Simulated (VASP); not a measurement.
# K2LiAlH6 (Fm-3m) in VASP: further runs

K2LiAlH6 is run at these levels: PBEsol; tasks: single point.

All numbers are computed with VASP 6.6.1; they aren't measurements. Logs are shortened: lines on timing, memory, paths and dates and some standing lists are left out, and cuts for length are marked.

### 1 The cell of the first run

The structure is cubic, space group Fm-3m (No. 225). Conventional cell: a = 7.634 Å, b = 7.634 Å, c = 7.634 Å, α = 90.00°, β = 90.00°, γ = 90.00°. Within 3.6 Å of K (site symmetry -43m) lie 12 H at 2.70 Å and 4 Li at 3.31 Å and 4 Al at 3.31 Å. Within 2.7 Å of Li (site symmetry m-3m) lie 6 H at 2.04 Å. Al (site symmetry m-3m) has 6 H at 1.78 Å within 2.4 Å. Within 2.4 Å of H (site symmetry 4mm) lie 1 Al at 1.78 Å and 1 Li at 2.04 Å.

### 2 Single point, PBEsol (11.12 Å³/atom)

Input file INCAR:

```
SYSTEM = K2LiAlH6
  PREC = Accurate
  ENCUT = 520
  EDIFF = 1E-6
  ISMEAR = 0
  SIGMA = 0.02
  LREAL = .False.
  LASPH = .True.
  NELM = 80
  ALGO = Normal
  ISIF = 2
  LWAVE = .False.
  LCHARG = .False.
  GGA = PS
  NBANDS = 26
```

Input file KPOINTS:

```
Automatic mesh
0
Gamma
  6 6 6
  0 0 0
```

Input file POSCAR:

```
K2LiAlH6
1.0
    0.0000000000      3.8171883256      3.8171883256
    3.8171883256      0.0000000000      3.8171883256
    3.8171883256      3.8171883256      0.0000000000
K Li Al H
2 1 1 6
Direct
    0.7500000000      0.7500000000      0.7500000000
    0.2500000000      0.2500000000      0.2500000000
    0.5000000000      0.5000000000      0.5000000000
    0.0000000000      0.0000000000      0.0000000000
    0.7674651982      0.2325348018      0.2325348018
    0.7674651982      0.2325348018      0.7674651982
    0.2325348018      0.7674651982      0.7674651982
    0.2325348018      0.7674651982      0.2325348018
    0.2325348018      0.2325348018      0.7674651982
    0.7674651982      0.7674651982      0.2325348018
```

Potentials or basis: VASP PAW PBE potentials, release 64 (K_sv, Li_sv, Al, H).

On the command line:

```bash
$ cat potpaw_PBE.64/K_sv/POTCAR potpaw_PBE.64/Li_sv/POTCAR potpaw_PBE.64/Al/POTCAR potpaw_PBE.64/H/POTCAR > POTCAR
$ mpirun -np 1 vasp_std > vasp.out
```

OUTCAR:

```text
SYSTEM = K2LiAlH6
   PREC = Accurate
   ENCUT = 520
   EDIFF = 1E-6
   ISMEAR = 0
   LREAL = .False.
   LASPH = .True.
   NELM = 80
   ISIF = 2
   GGA = PS

 ion  position               nearest neighbor table
   1  0.750  0.750  0.750-   4 3.31   4 3.31   4 3.31   4 3.31
   2  0.250  0.250  0.250-   4 3.31   4 3.31   4 3.31   4 3.31
   3  0.500  0.500  0.500-
   4  0.000  0.000  0.000-   5 1.78   6 1.78   7 1.78   8 1.78   9 1.78  10 1.78   1 3.31   1 3.31
                             1 3.31   2 3.31   1 3.31   2 3.31   2 3.31   2 3.31
   5  0.767  0.233  0.233-   4 1.78
   6  0.767  0.233  0.767-   4 1.78
   7  0.233  0.767  0.767-   4 1.78
   8  0.233  0.767  0.233-   4 1.78
   9  0.233  0.233  0.767-   4 1.78
  10  0.767  0.767  0.233-   4 1.78

  LATTYP: Found a face centered cubic cell.
 ALAT       =     7.6343766512

  Lattice vectors:

 A1 = (   0.0000000000,   3.8171883256,   3.8171883256)
 A2 = (   3.8171883256,   0.0000000000,   3.8171883256)
 A3 = (   3.8171883256,   3.8171883256,   0.0000000000)

Analysis of symmetry for initial positions (statically):
=====================================================================
 Subroutine PRICEL returns:
 Original cell was already a primitive cell.

 Routine SETGRP: Setting up the symmetry group for a
 face centered cubic supercell.

 Subroutine GETGRP returns: Found 48 space group operations
 (whereof 48 operations were pure point group operations)
 out of a pool of 48 trial point group operations.

The static configuration has the point symmetry O_h .

Analysis of symmetry for dynamics (positions and initial velocities):
=====================================================================
 Subroutine PRICEL returns:
 Original cell was already a primitive cell.

 Routine SETGRP: Setting up the symmetry group for a
 face centered cubic supercell.

 Subroutine GETGRP returns: Found 48 space group operations
 (whereof 48 operations were pure point group operations)
 out of a pool of 48 trial point group operations.

The dynamic configuration has the point symmetry O_h .

 Subroutine INISYM returns: Found 48 space group operations
 (whereof 48 operations are pure point group operations),
 and found     1 'primitive' translations

----------------------------------------------------------------------------------------

                                     Primitive cell

  volume of cell :     111.2399

  direct lattice vectors                    reciprocal lattice vectors
     0.000000000  3.817188326  3.817188326    -0.130986464  0.130986464  0.130986464
     3.817188326  0.000000000  3.817188326     0.130986464 -0.130986464  0.130986464
     3.817188326  3.817188326  0.000000000     0.130986464  0.130986464 -0.130986464

  length of vectors
     5.398319500  5.398319500  5.398319500     0.226875210  0.226875210  0.226875210

  position of ions in fractional coordinates (direct lattice)
     0.750000000  0.750000000  0.750000000
     0.250000000  0.250000000  0.250000000
     0.500000000  0.500000000  0.500000000
     0.000000000  0.000000000  0.000000000
     0.767465198  0.232534802  0.232534802
     0.767465198  0.232534802  0.767465198
     0.232534802  0.767465198  0.767465198
     0.232534802  0.767465198  0.232534802
     0.232534802  0.232534802  0.767465198
     0.767465198  0.767465198  0.232534802

  ion indices of the primitive-cell ions
   primitive index   ion index
                 1           1
                 2           2
                 3           3
                 4           4
                 5           5
                 6           6
                 7           7
                 8           8
                 9           9
                10          10

----------------------------------------------------------------------------------------

 KPOINTS: Automatic mesh

Automatic generation of k-mesh.
 Grid dimensions read from file:
 generate k-points for:    6    6    6

 Generating k-lattice:

  Cartesian coordinates                     Fractional coordinates (reciprocal lattice)
    -0.021831077  0.021831077  0.021831077     0.166666667  0.000000000  0.000000000
     0.021831077 -0.021831077  0.021831077     0.000000000  0.166666667  0.000000000
     0.021831077  0.021831077 -0.021831077     0.000000000  0.000000000  0.166666667

  Length of vectors
     0.037812535  0.037812535  0.037812535

  Shift w.r.t. Gamma in fractional coordinates (k-lattice)
     0.000000000  0.000000000  0.000000000

 Subroutine IBZKPT returns following result:
 ===========================================

 Found     16 irreducible k-points:

 Following reciprocal coordinates:
            Coordinates               Weight
  0.000000  0.000000  0.000000      1.000000
  0.166667  0.000000  0.000000      8.000000
  0.333333  0.000000  0.000000      8.000000
  0.500000  0.000000  0.000000      4.000000
  0.166667  0.166667  0.000000      6.000000
  0.333333  0.166667  0.000000     24.000000
[... 8 lines left out ...]
 -0.333333  0.333333  0.166667     24.000000
 -0.333333  0.500000  0.166667     12.000000
   k-points           NKPTS =     16   k-points in BZ     NKDIM =     16   number of bands    NBANDS=     26
   number of dos      NEDOS =    301   number of ions     NIONS =     10
   total plane-waves  NPLWV =  64000
   dimension x,y,z NGX =    40 NGY =   40 NGZ =   40
   dimension x,y,z NGXF=    80 NGYF=   80 NGZF=   80
   ions per type =               2   1   1   6
   NGX,Y,Z   is equivalent  to a cutoff of  12.32, 12.32, 12.32 a.u.
   NGXF,Y,Z  is equivalent  to a cutoff of  24.64, 24.64, 24.64 a.u.
 SYSTEM =  K2LiAlH6
   PREC   = accura    normal or accurate (medium, high low for compatibility)
   ISTART =      0    job   : 0-new  1-cont  2-samecut
   ICHARG =      2    charge: 1-file 2-atom 10-const
   ISPIN  =      1    spin polarized calculation?
   LNONCOLLINEAR =      F non collinear calculations
   LSORBIT =      F    spin-orbit coupling
   LASPH  =      T    aspherical Exc in radial PAW
   ENCUT  =  520.0 eV  38.22 Ry    6.18 a.u.  10.04 10.04 10.04*2*pi/ulx,y,z
   NELM   =     80;   NELMIN=  2; NELMDL= -5     # of ELM steps
   EDIFF  = 0.1E-05   stopping-criterion for ELM
   LREAL  =      F    real-space projection
   EDIFFG = 0.1E-04   stopping-criterion for IOM
   NSW    =      0    number of steps for IOM
   IBRION =     -1    ionic relax: 0-MD 1-quasi-New 2-CG
   NFREE  =      0    steps in history (QN), initial steepest desc. (CG)
   ISIF   =      2    stress and relaxation
   ISYM   =      2    0-nonsym 1-usesym 2-fastsym
   POTIM  = 0.5000    time-step for ionic-motion
   TEBEG  =    0.0;   TEEND  =   0.0 temperature during run
   PSTRESS=    0.0 pullay stress
   NELECT =      30.0000    total number of electrons
   NUPDOWN=      -1.0000    fix difference up-down
   EMIN   =  10.00;   EMAX   =-10.00  energy-range for DOS
   EFERMI =   0.00;   METHOD = LEGACY
   ISMEAR =     0;   SIGMA  =   0.02  broadening in eV -4-tet -1-fermi 0-gaus
   EFERMI_NEDOS =   21; number of points for ismear=-14 and -15
   IALGO  =     38    algorithm
   IMIX   =      4    mixing-type and parameters
     AMIX     =   0.40;   BMIX     =  1.00
     AMIX_MAG =   1.60;   BMIX_MAG =  1.00
  volume/ion in A,a.u.               =      11.12        75.07
  Fermi-wavevector in a.u.,A,eV,Ry     =   1.057698  1.998759 15.221177  1.118725
  Thomas-Fermi vector in A             =   2.192980
   LORBIT       =      0    0 simple, 1 ext, 2 COOP (PROOUT), +10 PAW based schemes
   GGA     = PS    functional components
   LHFCALC =     F    Hartree Fock is set to
   AEXX    =    0.0000 exact exchange contribution
   IVDW    =     0    specifies the selected vdW correction
   LEPSILON=     F    determine dielectric tensor
   LRPA    =     F    only Hartree local field effects (RPA)
 non-spin polarized calculation
 Gauss-broadening in eV      SIGMA  =   0.02
  energy-cutoff  :      520.00
  volume of cell :      111.24
 maximum number of plane-waves:      3024
   NGX = 21   NGY = 21   NGZ = 21

 number of electron      29.9999989 magnetization

 Free energy of the ion-electron system (eV)
  ---------------------------------------------------
  ext. energy  EPLUGINS =         0.00000000
  ---------------------------------------------------
  free energy    TOTEN  =       -30.94946785 eV

  energy without entropy =      -30.94946785  energy(sigma->0) =      -30.94946785

 E-fermi :   0.7728     XC(G=0):  -8.9305

 val. band max:        0.6802273396   @ k =   0.5000   0.5000   0.0000
 cond. band min:       3.1016146114   @ k =   0.0000   0.0000   0.0000
 fundamental gap:      2.4213872718
 Fermi energy:         0.7728216077

 k-point     1 :       0.0000    0.0000    0.0000
  band No.  band energies     occupation
      1     -43.7903      2.00000
      2     -28.1616      2.00000
      3     -28.0926      2.00000
      4     -11.8840      2.00000
      5     -11.8840      2.00000
      6     -11.8840      2.00000
[... 18 lines left out ...]
     25      10.0699      0.00000
     26      10.0699      0.00000

 k-point     2 :       0.1667    0.0000    0.0000
  band No.  band energies     occupation
      1     -43.7903      2.00000
      2     -28.1567      2.00000
      3     -28.0970      2.00000
      4     -11.8873      2.00000
      5     -11.8735      2.00000
      6     -11.8735      2.00000
[... 18 lines left out ...]
     25       9.9412      0.00000
[... 376 lines left out ...]
     25       9.3280      0.00000
     26       9.3621      0.00000

 k-point    16 :      -0.3333    0.5000    0.1667
  band No.  band energies     occupation
      1     -43.7904      2.00000
      2     -28.1312      2.00000
      3     -28.1197      2.00000
      4     -12.0791      2.00000
      5     -12.0065      2.00000
      6     -11.8952      2.00000
[... 18 lines left out ...]
     25       9.2255      0.00000
     26       9.2424      0.00000

------------------------ aborting loop because EDIFF is reached ----------------------------------------

  FORCE on cell =-STRESS in cart. coord.  units (eV):
  Direction    XX          YY          ZZ          XY          YZ          ZX
  --------------------------------------------------------------------------------------
  -------------------------------------------------------------------------------------
  Total        0.7350544      0.7350544      0.7350544      0.0000000      0.0000000     -0.0000000
  in kB       10.5869123     10.5869123     10.5869123      0.0000000      0.0000000     -0.0000000
  external PRESSURE =      10.5869123 kB  Pullay stress =       0.0000000 kB

 VOLUME and BASIS-vectors are now :
 -----------------------------------------------------------------------------
  energy-cutoff  :      520.00
  volume of cell :      111.24
      direct lattice vectors                 reciprocal lattice vectors
     0.000000000  3.817188326  3.817188326    -0.130986464  0.130986464  0.130986464
     3.817188326  0.000000000  3.817188326     0.130986464 -0.130986464  0.130986464
     3.817188326  3.817188326  0.000000000     0.130986464  0.130986464 -0.130986464

 POSITION                                       TOTAL-FORCE (eV/Angst)
 -----------------------------------------------------------------------------------
      5.72578      5.72578      5.72578         0.000000      0.000000      0.000000
      1.90859      1.90859      1.90859         0.000000     -0.000000      0.000000
      3.81719      3.81719      3.81719         0.000000     -0.000000      0.000000
      0.00000      0.00000      0.00000         0.000000     -0.000000      0.000000
      1.77526      3.81719      3.81719        -0.000692     -0.000000      0.000000
      3.81719      5.85912      3.81719         0.000000      0.000692      0.000000
      5.85912      3.81719      3.81719         0.000692     -0.000000      0.000000
      3.81719      1.77526      3.81719         0.000000     -0.000692      0.000000
      3.81719      3.81719      1.77526         0.000000     -0.000000     -0.000692
      3.81719      3.81719      5.85912         0.000000     -0.000000      0.000692
 -----------------------------------------------------------------------------------
    total drift:                               -0.000000     -0.000000      0.000000

  FREE ENERGIE OF THE ION-ELECTRON SYSTEM (eV)
  ---------------------------------------------------
  free  energy   TOTEN  =       -30.9494678459 eV

  energy  without entropy=      -30.9494678459  energy(sigma->0) =      -30.94946785
```

Wall time 31 s (1 thread of AMD EPYC 9R45 (Zen 5), shared host); peak memory 0.22 GiB.

Results:

```yaml
Free_energy: -30.9495 eV
Band_gap_on_the_k_mesh: 2.42 eV (least direct gap 3.02 eV)
```

Caveat: the cutoff is under 1.25 times the usual one of these potentials, so pressure, stress and relaxed cells hold a basis-set (Pulay) error; the PAW data sets were made with another functional, which shifts forces and pressure a little. A k mesh can miss the band edges.

### 3 Single point, PBEsol (11.81 Å³/atom)

This run uses another cell than the first one, of 11.81 Å³/atom.

Input file INCAR:

```
PREC = Accurate
ENCUT = 520
EDIFF = 1E-7
ISMEAR = 0
SIGMA = 0.02
LREAL = False
LASPH = True
NELM = 80
ALGO = Normal
ISIF = 2
LWAVE = False
LCHARG = True
GGA = PS
LELF = True
LVHAR = True
NBANDS = 26
```

Input file KPOINTS:

```
Automatic mesh
0
Gamma
  6 6 6
```

Input file POSCAR:

```
K2LiAlH6
1.0
    0.0000000000      3.8943240234      3.8943240234
    3.8943240234      0.0000000000      3.8943240234
    3.8943240234      3.8943240234      0.0000000000
K Li Al H
2 1 1 6
Direct
    0.7500000000      0.7500000000      0.7500000000
    0.2500000000      0.2500000000      0.2500000000
    0.5000000000      0.5000000000      0.5000000000
    0.0000000000      0.0000000000      0.0000000000
    0.7701989034      0.2298010966      0.2298010966
    0.7701989034      0.2298010966      0.7701989034
    0.2298010966      0.7701989034      0.7701989034
    0.2298010966      0.7701989034      0.2298010966
    0.2298010966      0.2298010966      0.7701989034
    0.7701989034      0.7701989034      0.2298010966
```

Potentials or basis: VASP PAW PBE potentials, release 64 (K_sv, Li_sv, Al, H).

On the command line:

```bash
$ cat potpaw_PBE.64/K_sv/POTCAR potpaw_PBE.64/Li_sv/POTCAR potpaw_PBE.64/Al/POTCAR potpaw_PBE.64/H/POTCAR > POTCAR
$ mpirun -np 1 vasp_std > vasp.out
```

OUTCAR:

```text
PREC = Accurate
   ENCUT = 520
   EDIFF = 1E-7
   ISMEAR = 0
   LREAL = False
   LASPH = True
   NELM = 80
   ISIF = 2
   GGA = PS

 ion  position               nearest neighbor table
   1  0.750  0.750  0.750-   4 3.37   4 3.37   4 3.37   4 3.37
   2  0.250  0.250  0.250-   4 3.37   4 3.37   4 3.37   4 3.37
   3  0.500  0.500  0.500-
   4  0.000  0.000  0.000-   5 1.79   6 1.79   7 1.79   8 1.79   9 1.79  10 1.79   1 3.37   1 3.37
                             1 3.37   2 3.37   1 3.37   2 3.37   2 3.37   2 3.37
   5  0.770  0.230  0.230-   4 1.79
   6  0.770  0.230  0.770-   4 1.79
   7  0.230  0.770  0.770-   4 1.79
   8  0.230  0.770  0.230-   4 1.79
   9  0.230  0.230  0.770-   4 1.79
  10  0.770  0.770  0.230-   4 1.79

  LATTYP: Found a face centered cubic cell.
 ALAT       =     7.7886480468

  Lattice vectors:

 A1 = (   0.0000000000,   3.8943240234,   3.8943240234)
 A2 = (   3.8943240234,   0.0000000000,   3.8943240234)
[... 190 lines left out ...]

 k-point     1 :       0.0000    0.0000    0.0000
  band No.  band energies     occupation
      1     -44.2390      2.00000
      2     -28.5017      2.00000
      3     -28.4483      2.00000
      4     -12.1950      2.00000
      5     -12.1950      2.00000
      6     -12.1950      2.00000
[... 453 lines left out ...]
     25       8.7342      0.00000
     26       8.8934      0.00000

------------------------ aborting loop because EDIFF is reached ----------------------------------------

  FORCE on cell =-STRESS in cart. coord.  units (eV):
  Direction    XX          YY          ZZ          XY          YZ          ZX
  --------------------------------------------------------------------------------------
  -------------------------------------------------------------------------------------
  Total       -0.6606536     -0.6606536     -0.6606536      0.0000000      0.0000000     -0.0000000
  in kB       -8.9610348     -8.9610348     -8.9610348      0.0000000      0.0000000     -0.0000000
  external PRESSURE =      -8.9610348 kB  Pullay stress =       0.0000000 kB

 VOLUME and BASIS-vectors are now :
 -----------------------------------------------------------------------------
  energy-cutoff  :      520.00
  volume of cell :      118.12
      direct lattice vectors                 reciprocal lattice vectors
     0.000000000  3.894324023  3.894324023    -0.128391987  0.128391987  0.128391987
     3.894324023  0.000000000  3.894324023     0.128391987 -0.128391987  0.128391987
     3.894324023  3.894324023  0.000000000     0.128391987  0.128391987 -0.128391987

 POSITION                                       TOTAL-FORCE (eV/Angst)
 -----------------------------------------------------------------------------------
      5.84149      5.84149      5.84149        -0.000000     -0.000000     -0.000000
      1.94716      1.94716      1.94716         0.000000     -0.000000      0.000000
      3.89432      3.89432      3.89432        -0.000000     -0.000000      0.000000
      0.00000      0.00000      0.00000        -0.000000     -0.000000      0.000000
      1.78984      3.89432      3.89432        -0.000678     -0.000000      0.000000
      3.89432      5.99881      3.89432        -0.000000      0.000678      0.000000
      5.99881      3.89432      3.89432         0.000678     -0.000000      0.000000
      3.89432      1.78984      3.89432        -0.000000     -0.000678      0.000000
      3.89432      3.89432      1.78984        -0.000000     -0.000000     -0.000678
      3.89432      3.89432      5.99881        -0.000000     -0.000000      0.000678
 -----------------------------------------------------------------------------------
    total drift:                               -0.000000     -0.000000      0.000000

  FREE ENERGIE OF THE ION-ELECTRON SYSTEM (eV)
  ---------------------------------------------------
  free  energy   TOTEN  =       -30.9563047228 eV

  energy  without entropy=      -30.9563047228  energy(sigma->0) =      -30.95630472
```

It took 40 s on 1 thread of AMD EPYC 9R45 (Zen 5), shared host; peak memory 0.24 GiB.

Results:

```
Free energy            : -30.9563 eV
Band gap on the k mesh : 2.26 eV (least direct gap 2.80 eV)
```

Levels at points of the mesh, in eV from the valence-band top:
| k point | band 11 | band 12 | band 13 | band 14 | band 15 | band 16 | band 17 | band 18 | band 19 | band 20 |
| --- | --- | --- | --- | --- | --- | --- | --- | --- | --- | --- |
| (0.00, 0.00, 0.00) | -2.85 | -2.85 | -2.85 | -0.54 | -0.54 | 2.26 | 5.26 | 5.26 | 5.26 | 5.83 |
| (0.50, 0.00, 0.00) | -3.72 | -2.33 | -2.33 | -1.17 | -1.17 | 3.08 | 4.08 | 6.00 | 6.00 | 6.55 |
| (0.50, 0.50, 0.00) | -3.48 | -2.60 | -2.60 | -2.20 | 0.00 | 3.54 | 4.87 | 4.87 | 5.72 | 6.47 |

Caveat: the cutoff is under 1.25 times the usual one of these potentials, so pressure, stress and relaxed cells hold a basis-set (Pulay) error; the PAW data sets were made with another functional, which shifts forces and pressure a little. A k mesh can miss the band edges.

[end of part 1 of 2]
